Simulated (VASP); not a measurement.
# TiAu (P4/mmm) in VASP: a series of runs

Runs on TiAu. Level: PBEsol. Tasks: electric field gradients.

Program: VASP 6.6.1. These are calculated values, not measurements. Logs are shortened: lines on timing, memory, paths and dates and some standing lists are left out, and cuts for length are marked.

**1. The cell of the first run**

Symmetry: P4/mmm, No. 123, tetragonal system. Conventional cell: a = 3.287 Å, b = 3.287 Å, c = 3.254 Å, α = 90.00°, β = 90.00°, γ = 90.00°. Ti (site symmetry 4/mmm) has 8 Au at 2.84 Å and 6 Ti at 3.25 to 3.29 Å within 3.7 Å. Within 3.7 Å of Au (site symmetry 4/mmm) lie 8 Ti at 2.84 Å and 6 Au at 3.25 to 3.29 Å.

**2. Electric field gradients, PBEsol (equal xx and yy strain of +1 %)**

Input file INCAR:

```
SYSTEM = TiAu
PREC     = Accurate       ! precision mode
ENCUT    = 520            ! plane-wave cutoff, eV
EDIFF    = 1E-8           ! SCF threshold, eV
ISMEAR   = -1             ! smearing method
SIGMA    = 0.08           ! smearing width, eV
LREAL    = .FALSE.        ! projectors in reciprocal space
LASPH    = .TRUE.         ! aspherical terms in the spheres
NELM     = 100            ! most SCF steps
ALGO     = Normal         ! electronic algorithm
ISIF     = 2              ! what is computed and relaxed
LWAVE    = .FALSE.        ! write WAVECAR
LCHARG   = .FALSE.        ! write CHGCAR
GGA      = PS             ! functional
LEFG     = .TRUE.       
NBANDS   = 18             ! bands
```

Input file KPOINTS:

```
Automatic mesh
0
G
  10 10 10
  0 0 0
```

Input file POSCAR:

```
TiAu
1.0
    3.2865400000      0.0000000000      0.0000000000
    0.0000000000      3.2865400000      0.0000000000
    0.0000000000      0.0000000000      3.2540000000
Ti Au
1 1
Direct
    0.5000000000      0.5000000000      0.5000000000
    0.0000000000      0.0000000000      0.0000000000
```

Potentials or basis: VASP PAW PBE potentials, release 64 (Ti_sv, Au).

Run with:

```console
$ cat potpaw_PBE.64/Ti_sv/POTCAR potpaw_PBE.64/Au/POTCAR > POTCAR
$ mpirun -np 1 vasp_std > vasp.out
```

OUTCAR:

```text
SYSTEM = TiAu
   PREC = Accurate
   ENCUT = 520
   EDIFF = 1E-8
   ISMEAR = -1
   LREAL = .FALSE.
   LASPH = .TRUE.
   NELM = 100
   ISIF = 2
   GGA = PS

 ion  position               nearest neighbor table
   1  0.500  0.500  0.500-   2 2.84   2 2.84   2 2.84   2 2.84   2 2.84   2 2.84   2 2.84   2 2.84

   2  0.000  0.000  0.000-   1 2.84   1 2.84   1 2.84   1 2.84   1 2.84   1 2.84   1 2.84   1 2.84

  LATTYP: Found a simple tetragonal cell.
 ALAT       =     3.2865400000
 C/A-ratio  =     0.9900990099

  Lattice vectors:

 A1 = (   3.2865400000,   0.0000000000,   0.0000000000)
 A2 = (   0.0000000000,   3.2865400000,   0.0000000000)
 A3 = (   0.0000000000,   0.0000000000,   3.2540000000)

Analysis of symmetry for initial positions (statically):
=====================================================================
 Subroutine PRICEL returns:
 Original cell was already a primitive cell.

 Routine SETGRP: Setting up the symmetry group for a
 simple tetragonal supercell.

 Subroutine GETGRP returns: Found 16 space group operations
 (whereof 16 operations were pure point group operations)
 out of a pool of 16 trial point group operations.

The static configuration has the point symmetry D_4h.

Analysis of symmetry for dynamics (positions and initial velocities):
=====================================================================
 Subroutine PRICEL returns:
 Original cell was already a primitive cell.

 Routine SETGRP: Setting up the symmetry group for a
 simple tetragonal supercell.

 Subroutine GETGRP returns: Found 16 space group operations
 (whereof 16 operations were pure point group operations)
 out of a pool of 16 trial point group operations.

The dynamic configuration has the point symmetry D_4h.

 Subroutine INISYM returns: Found 16 space group operations
 (whereof 16 operations are pure point group operations),
 and found     1 'primitive' translations

----------------------------------------------------------------------------------------

                                     Primitive cell

  volume of cell :      35.1476

  direct lattice vectors                    reciprocal lattice vectors
     3.286540000  0.000000000  0.000000000     0.304271361  0.000000000  0.000000000
     0.000000000  3.286540000  0.000000000     0.000000000  0.304271361  0.000000000
     0.000000000  0.000000000  3.254000000     0.000000000  0.000000000  0.307314075

  length of vectors
     3.286540000  3.286540000  3.254000000     0.304271361  0.304271361  0.307314075

  position of ions in fractional coordinates (direct lattice)
     0.500000000  0.500000000  0.500000000
     0.000000000  0.000000000  0.000000000

  ion indices of the primitive-cell ions
   primitive index   ion index
                 1           1
                 2           2

----------------------------------------------------------------------------------------

 KPOINTS: Automatic mesh

Automatic generation of k-mesh.
 Grid dimensions read from file:
 generate k-points for:   10   10   10

 Generating k-lattice:

  Cartesian coordinates                     Fractional coordinates (reciprocal lattice)
     0.030427136  0.000000000  0.000000000     0.100000000  0.000000000  0.000000000
     0.000000000  0.030427136  0.000000000     0.000000000  0.100000000  0.000000000
     0.000000000  0.000000000  0.030731407     0.000000000  0.000000000  0.100000000

  Length of vectors
     0.030427136  0.030427136  0.030731407

  Shift w.r.t. Gamma in fractional coordinates (k-lattice)
     0.000000000  0.000000000  0.000000000

 Subroutine IBZKPT returns following result:
 ===========================================

 Found    126 irreducible k-points:

 Following reciprocal coordinates:
            Coordinates               Weight
  0.000000  0.000000  0.000000      1.000000
  0.100000  0.000000  0.000000      4.000000
  0.200000  0.000000  0.000000      4.000000
  0.300000  0.000000  0.000000      4.000000
  0.400000  0.000000  0.000000      4.000000
  0.500000  0.000000  0.000000      2.000000
[... 16 lines left out ...]
  0.100000  0.000000  0.100000      8.000000
  0.200000  0.000000  0.100000      8.000000
 [... further k-points ...]
   k-points           NKPTS =    126   k-points in BZ     NKDIM =    126   number of bands    NBANDS=     18
   number of dos      NEDOS =    301   number of ions     NIONS =      2
   total plane-waves  NPLWV =  13824
   dimension x,y,z NGX =    24 NGY =   24 NGZ =   24
   dimension x,y,z NGXF=    48 NGYF=   48 NGZF=   48
   ions per type =               1   1
   NGX,Y,Z   is equivalent  to a cutoff of  12.14, 12.14, 12.26 a.u.
   NGXF,Y,Z  is equivalent  to a cutoff of  24.28, 24.28, 24.52 a.u.
 SYSTEM =  TiAu
   PREC   = accura    normal or accurate (medium, high low for compatibility)
   ISTART =      0    job   : 0-new  1-cont  2-samecut
   ICHARG =      2    charge: 1-file 2-atom 10-const
   ISPIN  =      1    spin polarized calculation?
   LNONCOLLINEAR =      F non collinear calculations
   LSORBIT =      F    spin-orbit coupling
   LASPH  =      T    aspherical Exc in radial PAW
   ENCUT  =  520.0 eV  38.22 Ry    6.18 a.u.   6.11  6.11  6.05*2*pi/ulx,y,z
   NELM   =    100;   NELMIN=  2; NELMDL= -5     # of ELM steps
   EDIFF  = 0.1E-07   stopping-criterion for ELM
   LREAL  =      F    real-space projection
   EDIFFG = 0.1E-06   stopping-criterion for IOM
   NSW    =      0    number of steps for IOM
   IBRION =     -1    ionic relax: 0-MD 1-quasi-New 2-CG
   NFREE  =      0    steps in history (QN), initial steepest desc. (CG)
   ISIF   =      2    stress and relaxation
   ISYM   =      2    0-nonsym 1-usesym 2-fastsym
   POTIM  = 0.5000    time-step for ionic-motion
   TEBEG  =    0.0;   TEEND  =   0.0 temperature during run
   PSTRESS=    0.0 pullay stress
   NELECT =      23.0000    total number of electrons
   NUPDOWN=      -1.0000    fix difference up-down
   EMIN   =  10.00;   EMAX   =-10.00  energy-range for DOS
   EFERMI =   0.00;   METHOD = LEGACY
   ISMEAR =    -1;   SIGMA  =   0.08  broadening in eV -4-tet -1-fermi 0-gaus
   EFERMI_NEDOS =   21; number of points for ismear=-14 and -15
   IALGO  =     38    algorithm
   IMIX   =      4    mixing-type and parameters
     AMIX     =   0.40;   BMIX     =  1.00
     AMIX_MAG =   1.60;   BMIX_MAG =  1.00
  volume/ion in A,a.u.               =      17.57       118.59
  Fermi-wavevector in a.u.,A,eV,Ry     =   1.421300  2.685867 27.485029  2.020093
  Thomas-Fermi vector in A             =   2.542124
   LORBIT       =      0    0 simple, 1 ext, 2 COOP (PROOUT), +10 PAW based schemes
   GGA     = PS    functional components
   LHFCALC =     F    Hartree Fock is set to
   AEXX    =    0.0000 exact exchange contribution
   IVDW    =     0    specifies the selected vdW correction
   LEPSILON=     F    determine dielectric tensor
   LRPA    =     F    only Hartree local field effects (RPA)
 non-spin polarized calculation
  energy-cutoff  :      520.00
  volume of cell :       35.15
 maximum number of plane-waves:       960
   NGX = 13   NGY = 13   NGZ = 13

 number of electron      23.0000006 magnetization

 Free energy of the ion-electron system (eV)
  ---------------------------------------------------
  ext. energy  EPLUGINS =         0.00000000
  ---------------------------------------------------
  free energy    TOTEN  =       -12.93008553 eV

  energy without entropy =      -12.85618844  energy(sigma->0) =      -12.89313698

 E-fermi :   8.8894     XC(G=0): -12.1539

 val. band max:        8.8894251232   @ k =   0.2000   0.0000   0.2000
 cond. band min:       8.8924424245   @ k =   0.2000   0.0000   0.3000
 fundamental gap:      0.0030173014
 Fermi energy:         8.8894312241

 k-point     1 :       0.0000    0.0000    0.0000
  band No.  band energies     occupation
      1     -48.3963      2.00000
      2     -24.6773      2.00000
      3     -24.6773      2.00000
      4     -24.6583      2.00000
      5       0.3497      2.00000
      6       2.8218      2.00000
[... 10 lines left out ...]
     17      15.4068      0.00000
     18      15.6887      0.00000
[... 463 lines left out ...]
 k-point    24 :       0.2000    0.0000    0.1000
  band No.  band energies     occupation
      1     -48.3920      2.00000
      2     -24.7170      2.00000
      3     -24.6741      2.00000
      4     -24.6679      2.00000
      5       1.1578      2.00000
      6       3.0765      2.00000
[... 10 lines left out ...]
     17      16.2479      0.00000
     18      17.2988      0.00000

 [... further k-points ...]

------------------------ aborting loop because EDIFF is reached ----------------------------------------

  FORCE on cell =-STRESS in cart. coord.  units (eV):
  Direction    XX          YY          ZZ          XY          YZ          ZX
  --------------------------------------------------------------------------------------
  -------------------------------------------------------------------------------------
  Total       -1.6376608     -1.6376608     -1.6579393      0.0000000      0.0000000      0.0000000
  in kB      -74.6516034    -74.6516034    -75.5759858      0.0000000      0.0000000      0.0000000
  external PRESSURE =     -74.9597309 kB  Pullay stress =       0.0000000 kB

 VOLUME and BASIS-vectors are now :
 -----------------------------------------------------------------------------
  energy-cutoff  :      520.00
  volume of cell :       35.15
      direct lattice vectors                 reciprocal lattice vectors
     3.286540000  0.000000000  0.000000000     0.304271361  0.000000000  0.000000000
     0.000000000  3.286540000  0.000000000     0.000000000  0.304271361  0.000000000
     0.000000000  0.000000000  3.254000000     0.000000000  0.000000000  0.307314075

 POSITION                                       TOTAL-FORCE (eV/Angst)
 -----------------------------------------------------------------------------------
      1.64327      1.64327      1.62700         0.000000      0.000000      0.000000
      0.00000      0.00000      0.00000         0.000000      0.000000      0.000000
 -----------------------------------------------------------------------------------
    total drift:                                0.000000      0.000000     -0.000000

  FREE ENERGIE OF THE ION-ELECTRON SYSTEM (eV)
  ---------------------------------------------------
  free  energy   TOTEN  =       -12.9300855292 eV

  energy  without entropy=      -12.8561884380  energy(sigma->0) =      -12.89313698

 Electric field gradients (V/A^2)
---------------------------------------------------------------------
 ion       V_xx      V_yy      V_zz      V_xy      V_xz      V_yz
---------------------------------------------------------------------
   1       0.640     0.640    -1.279     0.000    -0.000    -0.000
   2      -0.959    -0.959     1.918     0.000    -0.000    -0.000
---------------------------------------------------------------------

 Electric field gradients after diagonalization (V/A^2)
 (convention: |V_zz| > |V_xx| > |V_yy|)
----------------------------------------------------------------------
 ion       V_xx      V_yy      V_zz     asymmetry (V_yy - V_xx)/ V_zz
----------------------------------------------------------------------
   1       0.640     0.640    -1.279       0.000
   2      -0.959    -0.959     1.918       0.000
----------------------------------------------------------------------

           NMR quadrupolar parameters

 Cq : quadrupolar parameter    Cq=e*Q*V_zz/h
 eta: asymmetry parameters     (V_yy - V_xx)/ V_zz
 Q  : nuclear electric quadrupole moment in mb (millibarn)
----------------------------------------------------------------------
 ion       Cq(MHz)       eta       Q (mb)
----------------------------------------------------------------------
   1      -0.003       0.000       1.000
   2       0.005       0.000       1.000
----------------------------------------------------------------------
```

It took 71 s on 1 thread of Intel Xeon 8259CL, shared host; peak memory 0.2 GiB.

What came out:

| Property | Result |
| --- | --- |
| Free energy | -12.9301 eV |
| Pressure | -7.5 GPa |
| Band gap on the k mesh | zero (an odd number of electrons rules out a gap without spin polarisation) |
| Largest electric field gradient by atom | Ti -1.3; Au +1.9 V/Å² |

Levels at points of the mesh, in eV from the Fermi level:
```tsv
k point	band 9	band 10	band 11	band 12	band 13	band 14	band 15	band 16
(0.00, 0.00, 0.00)	-4.26	-4.26	0.25	0.29	1.89	1.90	1.90	6.52
(0.50, 0.00, 0.00)	-3.99	-3.82	-2.43	-0.74	0.24	0.31	1.41	2.48
(0.50, 0.50, 0.00)	-3.30	-2.11	-0.34	-0.34	0.64	1.88	1.88	2.06
(0.00, 0.00, 0.50)	-4.01	-3.78	-2.31	-0.72	0.23	0.23	1.37	2.59
(0.50, 0.00, 0.50)	-3.27	-2.02	-0.29	-0.27	0.71	1.86	1.88	2.10
(0.50, 0.50, 0.50)	-3.21	-1.84	-1.84	-1.82	2.12	2.16	2.23	7.34
```

Electric field gradients, principal values (V/Å²):
```csv
atom,least,middle,greatest (by size)
1 Ti,0.640,0.640,-1.279
2 Au,-0.959,-0.959,1.918
```

Caveat: the cell differs from its parent crystal (equal xx and yy strain of +1 %); the cell stands under tension; without QUAD_EFG the Cq values of the log hold for a quadrupole moment of 1 mb, not for the nuclei; the PAW data sets were made with another functional, which shifts forces and pressure a little; spin-orbit coupling is left out, which moves the levels of the heavy elements.

(Part 1 of 2 ends here.)
